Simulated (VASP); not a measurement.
# BaSbPt (P-6m2) in VASP: a series of runs, part 2 of 2

VASP 6.6.1.

## 4. Relaxation of cell and atoms, PBEsol

This run uses another cell than the first one, of 30.04 Å³/atom.

INCAR

```
PREC     = Accurate       # precision mode
ENCUT    = 600            # plane-wave cutoff, eV
EDIFF    = 1E-6           # SCF threshold, eV
ISMEAR   = 0              # smearing method
SIGMA    = 0.1            # smearing width, eV
LREAL    = F              # projectors in reciprocal space
LASPH    = T              # aspherical terms in the spheres
NELM     = 100            # most SCF steps
ALGO     = Normal         # electronic algorithm
ISIF     = 3              # what is computed and relaxed
LWAVE    = F              # write WAVECAR
LCHARG   = F              # write CHGCAR
GGA      = PS             # functional
IBRION   = 2              # ionic algorithm
NSW      = 100            # ionic steps
EDIFFG   = -0.005         # ionic threshold
```

KPOINTS

```
regular mesh
0
Gamma
  12 12 8
```

POSCAR

```
BaSbPt
1.0
    4.5679976171      0.0000000000      0.0000000000
   -2.2839988085      3.9560019808      0.0000000000
    0.0000000000      0.0000000000      4.9864066600
Ba Sb Pt
1 1 1
Direct
    0.0000000000      0.0000000000      0.0000000000
    0.6666666700      0.3333333300      0.5000000000
    0.3333333300      0.6666666700      0.5000000000
```

Potentials or basis: VASP PAW PBE potentials, release 64 (Ba_sv, Sb, Pt).

Launch:

```
> cat potpaw_PBE.64/Ba_sv/POTCAR potpaw_PBE.64/Sb/POTCAR potpaw_PBE.64/Pt/POTCAR > POTCAR
> mpirun -np 1 vasp_std > vasp.out
```

OUTCAR:

```text
PREC = Accurate
   ENCUT = 600
   EDIFF = 1E-6
   ISMEAR = 0
   LREAL = F
   LASPH = T
   NELM = 100
   ISIF = 3
   GGA = PS
   IBRION = 2
   NSW = 100
   EDIFFG = -0.005

 ion  position               nearest neighbor table
   1  0.000  0.000  0.000-   2 3.63   3 3.63   2 3.63   3 3.63   3 3.63   3 3.63   2 3.63   2 3.63
                             2 3.63   2 3.63   3 3.63   3 3.63
   2  0.667  0.333  0.500-   3 2.64   3 2.64   3 2.64   1 3.63   1 3.63   1 3.63   1 3.63   1 3.63
                             1 3.63
   3  0.333  0.667  0.500-   2 2.64   2 2.64   2 2.64   1 3.63   1 3.63   1 3.63   1 3.63   1 3.63
                             1 3.63

  LATTYP: Found a hexagonal cell.
 ALAT       =     4.5679976171
 C/A-ratio  =     1.0915957227

  Lattice vectors:

 A1 = (   4.5679976171,   0.0000000000,   0.0000000000)
 A2 = (  -2.2839988085,   3.9560019808,   0.0000000000)
 A3 = (   0.0000000000,   0.0000000000,   4.9864066600)

Analysis of symmetry for initial positions (statically):
=====================================================================
 Subroutine PRICEL returns:
 Original cell was already a primitive cell.

 Routine SETGRP: Setting up the symmetry group for a
 hexagonal supercell.

 Subroutine GETGRP returns: Found 12 space group operations
 (whereof 12 operations were pure point group operations)
 out of a pool of 24 trial point group operations.

The static configuration has the point symmetry D_3h.

Analysis of symmetry for dynamics (positions and initial velocities):
=====================================================================
 Subroutine PRICEL returns:
 Original cell was already a primitive cell.

 Routine SETGRP: Setting up the symmetry group for a
 hexagonal supercell.

 Subroutine GETGRP returns: Found 12 space group operations
 (whereof 12 operations were pure point group operations)
 out of a pool of 24 trial point group operations.

The dynamic configuration has the point symmetry D_3h.

 Subroutine INISYM returns: Found 12 space group operations
 (whereof 12 operations are pure point group operations),
 and found     1 'primitive' translations

----------------------------------------------------------------------------------------

                                     Primitive cell

  volume of cell :      90.1094

  direct lattice vectors                    reciprocal lattice vectors
     4.567997617  0.000000000  0.000000000     0.218914300  0.126390230  0.000000000
    -2.283998808  3.956001981  0.000000000     0.000000000  0.252780460  0.000000000
     0.000000000  0.000000000  4.986406660     0.000000000  0.000000000  0.200545216

  length of vectors
     4.567997617  4.567997617  4.986406660     0.252780460  0.252780460  0.200545216

  position of ions in fractional coordinates (direct lattice)
     0.000000000  0.000000000  0.000000000
     0.666666670  0.333333330  0.500000000
     0.333333330  0.666666670  0.500000000

  ion indices of the primitive-cell ions
   primitive index   ion index
                 1           1
                 2           2
                 3           3

----------------------------------------------------------------------------------------

 KPOINTS: regular mesh

[... 26 lines left out ...]
  0.166667  0.000000  0.000000      6.000000
  0.250000  0.000000  0.000000      6.000000
  0.333333  0.000000  0.000000      6.000000
  0.416667  0.000000  0.000000      6.000000
[... 16 lines left out ...]
  0.250000  0.000000  0.125000     12.000000
  0.333333  0.000000  0.125000     12.000000
 [... further k-points ...]
   k-points           NKPTS =     95   k-points in BZ     NKDIM =     95   number of bands    NBANDS=     16
   number of dos      NEDOS =    301   number of ions     NIONS =      3
   total plane-waves  NPLWV =  51840
   dimension x,y,z NGX =    36 NGY =   36 NGZ =   40
   dimension x,y,z NGXF=    72 NGYF=   72 NGZF=   80
   ions per type =               1   1   1
   NGX,Y,Z   is equivalent  to a cutoff of  13.10, 13.10, 13.34 a.u.
   NGXF,Y,Z  is equivalent  to a cutoff of  26.20, 26.20, 26.67 a.u.
 SYSTEM =  unknown system
   PREC   = accura    normal or accurate (medium, high low for compatibility)
   ISTART =      0    job   : 0-new  1-cont  2-samecut
   ICHARG =      2    charge: 1-file 2-atom 10-const
   ISPIN  =      1    spin polarized calculation?
   LNONCOLLINEAR =      F non collinear calculations
   LSORBIT =      F    spin-orbit coupling
   LASPH  =      T    aspherical Exc in radial PAW
   ENCUT  =  600.0 eV  44.10 Ry    6.64 a.u.   9.12  9.12  9.96*2*pi/ulx,y,z
   NELM   =    100;   NELMIN=  2; NELMDL= -5     # of ELM steps
   EDIFF  = 0.1E-05   stopping-criterion for ELM
   LREAL  =      F    real-space projection
   EDIFFG = -.5E-02   stopping-criterion for IOM
   NSW    =    100    number of steps for IOM
   IBRION =      2    ionic relax: 0-MD 1-quasi-New 2-CG
   NFREE  =      1    steps in history (QN), initial steepest desc. (CG)
   ISIF   =      3    stress and relaxation
   ISYM   =      2    0-nonsym 1-usesym 2-fastsym
   POTIM  = 0.5000    time-step for ionic-motion
   TEBEG  =    0.0;   TEEND  =   0.0 temperature during run
   PSTRESS=    0.0 pullay stress
   NELECT =      25.0000    total number of electrons
   NUPDOWN=      -1.0000    fix difference up-down
   EMIN   =  10.00;   EMAX   =-10.00  energy-range for DOS
   EFERMI =   0.00;   METHOD = LEGACY
   ISMEAR =     0;   SIGMA  =   0.10  broadening in eV -4-tet -1-fermi 0-gaus
   EFERMI_NEDOS =   21; number of points for ismear=-14 and -15
   IALGO  =     38    algorithm
   IMIX   =      4    mixing-type and parameters
     AMIX     =   0.40;   BMIX     =  1.00
     AMIX_MAG =   1.60;   BMIX_MAG =  1.00
  volume/ion in A,a.u.               =      30.04       202.70
  Fermi-wavevector in a.u.,A,eV,Ry     =   1.067738  2.017733 15.511526  1.140065
  Thomas-Fermi vector in A             =   2.203364
   LORBIT       =      0    0 simple, 1 ext, 2 COOP (PROOUT), +10 PAW based schemes
   GGA     = PS    functional components
   LHFCALC =     F    Hartree Fock is set to
   AEXX    =    0.0000 exact exchange contribution
   IVDW    =     0    specifies the selected vdW correction
   LEPSILON=     F    determine dielectric tensor
   LRPA    =     F    only Hartree local field effects (RPA)
 conjugate gradient relaxation of ions
 non-spin polarized calculation
 Gauss-broadening in eV      SIGMA  =   0.10
  energy-cutoff  :      600.00
  volume of cell :       90.11
 maximum number of plane-waves:      3036
   NGX = 19   NGY = 19   NGZ = 19

--------------------------------------- Ionic step        1  -------------------------------------------

 number of electron      25.0000000 magnetization

 Free energy of the ion-electron system (eV)
  ---------------------------------------------------
  ext. energy  EPLUGINS =         0.00000000
  ---------------------------------------------------
  free energy    TOTEN  =       -16.38105460 eV

  energy without entropy =      -16.36863254  energy(sigma->0) =      -16.37484357

------------------------ aborting loop because EDIFF is reached ----------------------------------------

  FORCE on cell =-STRESS in cart. coord.  units (eV):
  Direction    XX          YY          ZZ          XY          YZ          ZX
  --------------------------------------------------------------------------------------
  -------------------------------------------------------------------------------------
  Total       -1.0178666     -1.0178666     -1.1065775     -0.0000000     -0.0000000      0.0000000
  in kB      -18.0980340    -18.0980340    -19.6753449     -0.0000000     -0.0000000      0.0000000
  external PRESSURE =     -18.6238043 kB  Pullay stress =       0.0000000 kB
[... 24 lines left out ...]
--------------------------------------- Ionic step        2  -------------------------------------------

 number of electron      25.0000000 magnetization

 E-fermi :   5.3179     XC(G=0): -10.0443

 val. band max:        5.3144272279   @ k =   0.3333   0.2500   0.2500
 cond. band min:       5.3188079029   @ k =   0.2500   0.2500   0.1250
 fundamental gap:      0.0043806750
 Fermi energy:         5.3179075627

 k-point     1 :       0.0000    0.0000    0.0000
  band No.  band energies     occupation
      1     -22.0746      2.00000
      2      -7.3326      2.00000
      3      -7.1924      2.00000
      4      -7.1924      2.00000
      5      -4.9446      2.00000
      6       1.0012      2.00000
[... 557 lines left out ...]
--------------------------------------- Ionic step        5  -------------------------------------------

 number of electron      24.9999999 magnetization

 Free energy of the ion-electron system (eV)
  ---------------------------------------------------
  ext. energy  EPLUGINS =         0.00000000
  ---------------------------------------------------
  free energy    TOTEN  =       -16.39994546 eV

  energy without entropy =      -16.38767677  energy(sigma->0) =      -16.39381111

 E-fermi :   5.1424     XC(G=0):  -9.9744

 val. band max:        5.1386095222   @ k =   0.4167   0.0833   0.0000
 cond. band min:       5.1555267062   @ k =   0.1667   0.1667   0.2500
 fundamental gap:      0.0169171840
 Fermi energy:         5.1423690631

 k-point     1 :       0.0000    0.0000    0.0000
  band No.  band energies     occupation
      1     -22.2448      2.00000
      2      -7.4871      2.00000
      3      -7.3721      2.00000
      4      -7.3721      2.00000
      5      -4.9840      2.00000
      6       0.9684      2.00000
[... 477 lines left out ...]
  FREE ENERGIE OF THE ION-ELECTRON SYSTEM (eV)
  ---------------------------------------------------
  free  energy   TOTEN  =       -16.3999454625 eV

  energy  without entropy=      -16.3876767661  energy(sigma->0) =      -16.39381111

 reached required accuracy - stopping structural energy minimisation
```

Wall time 4.1 min (1 thread of Intel Xeon Platinum 8488C (Sapphire Rapids), shared host); peak memory 0.4 GiB.

What came out:

```
Free energy                           : -16.3999 eV
Relaxed volume                        : 29.02 Å³/atom
Relaxed cell                          : a = 4.544 Å, b = 4.544 Å, c = 4.868 Å, α = 90.00°, β = 90.00°, γ = 120.00°
Space group after relaxing (to 0.1 Å) : P-6m2 (No. 187)
Energy gained by relaxing             : 6.3 meV/atom
Ionic steps                           : 5
Pressure after relaxing               : 0.0 GPa
Band gap on the k mesh                : zero (an odd number of electrons rules out a gap without spin polarisation)
```

The path:
| step | energy change (eV) | largest force (eV/Å) | pressure (GPa) | volume (Å³) |
| --- | --- | --- | --- | --- |
| 1 | 0.0000 | 0.0000 | -1.86 | 90.11 |
| 2 | -0.0060 | 0.0000 | 1.65 | 85.63 |
| 3 | -0.0154 | 0.0000 | 0.01 | 87.55 |
| 4 | -0.0179 | 0.0000 | 0.01 | 87.31 |
| 5 | -0.0189 | 0.0000 | 0.01 | 87.05 |

Final structure:
```yaml
crystal:
  lattice:
    - [4.54413, 0.00000, 0.00000]
    - [-2.27206, 3.93533, 0.00000]
    - [0.00000, 0.00000, 4.86790]
  atoms:
    - { symbol: Ba, position: [0.00000, 0.00000, 0.00000] }
    - { symbol: Sb, position: [0.66667, 0.33333, 0.50000] }
    - { symbol: Pt, position: [0.33333, 0.66667, 0.50000] }
```

Levels at points of the mesh, in eV from the Fermi level:
```tsv
k point	band 11	band 12	band 13	band 14	band 15	band 16
(0.00, 0.00, 0.00)	-0.74	0.93	1.10	1.10	2.10	4.31
(0.50, 0.00, 0.00)	-2.41	-0.33	-0.04	1.45	3.54	4.10
(0.00, 0.00, 0.50)	-1.93	2.18	2.21	2.21	3.20	3.30
(0.50, 0.00, 0.50)	-2.00	-1.19	-0.35	0.84	3.87	5.03
```

Caveat: the PAW data sets were made with another functional, which shifts forces and pressure a little; spin-orbit coupling is left out, which moves the levels of the heavy elements.

## 5. Single point, PBEsol (biaxial strain in the a-b plane: -1.5 %, then relaxed in part)

INCAR

```
ALGO = Normal
EDIFF = 1E-6
ENCUT = 520
GGA = PS
ISIF = 2
ISMEAR = 0
LASPH = True
LCHARG = False
LREAL = False
LWAVE = False
NBANDS = 20
NELM = 100
PREC = Accurate
SIGMA = 0.1
```

KPOINTS

```
k-points
0
Gamma
  12 12 10
```

POSCAR

```
BaSbPt
1.0
    4.4762461370      0.0000000000      0.0000000000
   -2.2381230685      3.8765428683      0.0000000000
    0.0000000000      0.0000000000      4.8997219592
Ba Sb Pt
1 1 1
Direct
    0.0000000000      0.0000000000      0.0000000000
    0.6666666667      0.3333333333      0.5000000000
    0.3333333333      0.6666666667      0.5000000000
```

Launch:

```
> cat potpaw_PBE.64/Ba_sv/POTCAR potpaw_PBE.64/Sb/POTCAR potpaw_PBE.64/Pt/POTCAR > POTCAR
> mpirun -np 1 vasp_std > vasp.out
```

It took 73 s on 1 thread of Intel Xeon Platinum 8488C (Sapphire Rapids), shared host; peak memory 0.37 GiB.

The run converged. Its results:

```yaml
Free_energy: -16.3764 eV
Pressure: 2.3 GPa
Band_gap_on_the_k_mesh: zero (an odd number of electrons rules out a gap without spin polarisation)
```

Stress tensor (GPa, compression positive):
```
3.13 0.00 0.00
0.00 3.13 0.00
0.00 0.00 0.64
```

Levels at points of the mesh, in eV from the Fermi level:
```csv
k point,band 11,band 12,band 13,band 14,band 15,band 16
"(0.00, 0.00, 0.00)",-0.85,0.99,1.17,1.17,2.19,4.32
"(0.50, 0.00, 0.00)",-2.51,-0.34,-0.11,1.41,3.50,4.22
"(0.00, 0.00, 0.50)",-2.04,2.34,2.34,2.42,3.04,3.28
"(0.50, 0.00, 0.50)",-2.13,-1.21,-0.35,0.80,4.05,4.92
```

Caveat: the cell differs from its parent crystal (biaxial strain in the a-b plane: -1.5 %, then relaxed in part); the PAW data sets were made with another functional, which shifts forces and pressure a little; spin-orbit coupling is left out, which moves the levels of the heavy elements.

## 6. Summary

```tsv
task	potentials or basis	cell	k mesh	cutoff (eV)	gap on the mesh (eV)	pressure (GPa)
single point	VASP PAW PBE potentials, release 64 (Ba_sv, Sb_d_GW, Pt_sv_GW)	a = 4.466, b = 4.466, c = 5.025 Å, angles 90.0, 90.0, 120.0°, 3 atoms	12 × 12 × 8	570	none	1.1
single point	VASP PAW PBE potentials, release 64 (Ba_sv, Sb, Pt)	a = 4.544, b = 4.544, c = 4.826 Å, angles 90.0, 90.0, 120.0°, 3 atoms	12 × 12 × 8	520	none	0.4
relaxation of cell and atoms	VASP PAW PBE potentials, release 64 (Ba_sv, Sb, Pt)	relaxed from a = 4.568, b = 4.568, c = 4.986 Å, angles 90.0, 90.0, 120.0°, 3 atoms	12 × 12 × 8	600	none	0.0
single point	VASP PAW PBE potentials, release 64 (Ba_sv, Sb, Pt)	a = 4.476, b = 4.476, c = 4.900 Å, angles 90.0, 90.0, 120.0°, 3 atoms	12 × 12 × 10	520	none	2.3
```

Alike in all rows: level PBEsol; no spin polarisation; smearing gaussian 0.1 eV.

Caveats: the PAW data sets were made with another functional, which shifts forces and pressure a little; spin-orbit coupling is left out, which moves the levels of the heavy elements.

Total energies depend on the potentials used, so only differences within one code and one set of settings carry meaning.

The gap in the log of VASP goes by the Fermi energy; the results here count the filled bands.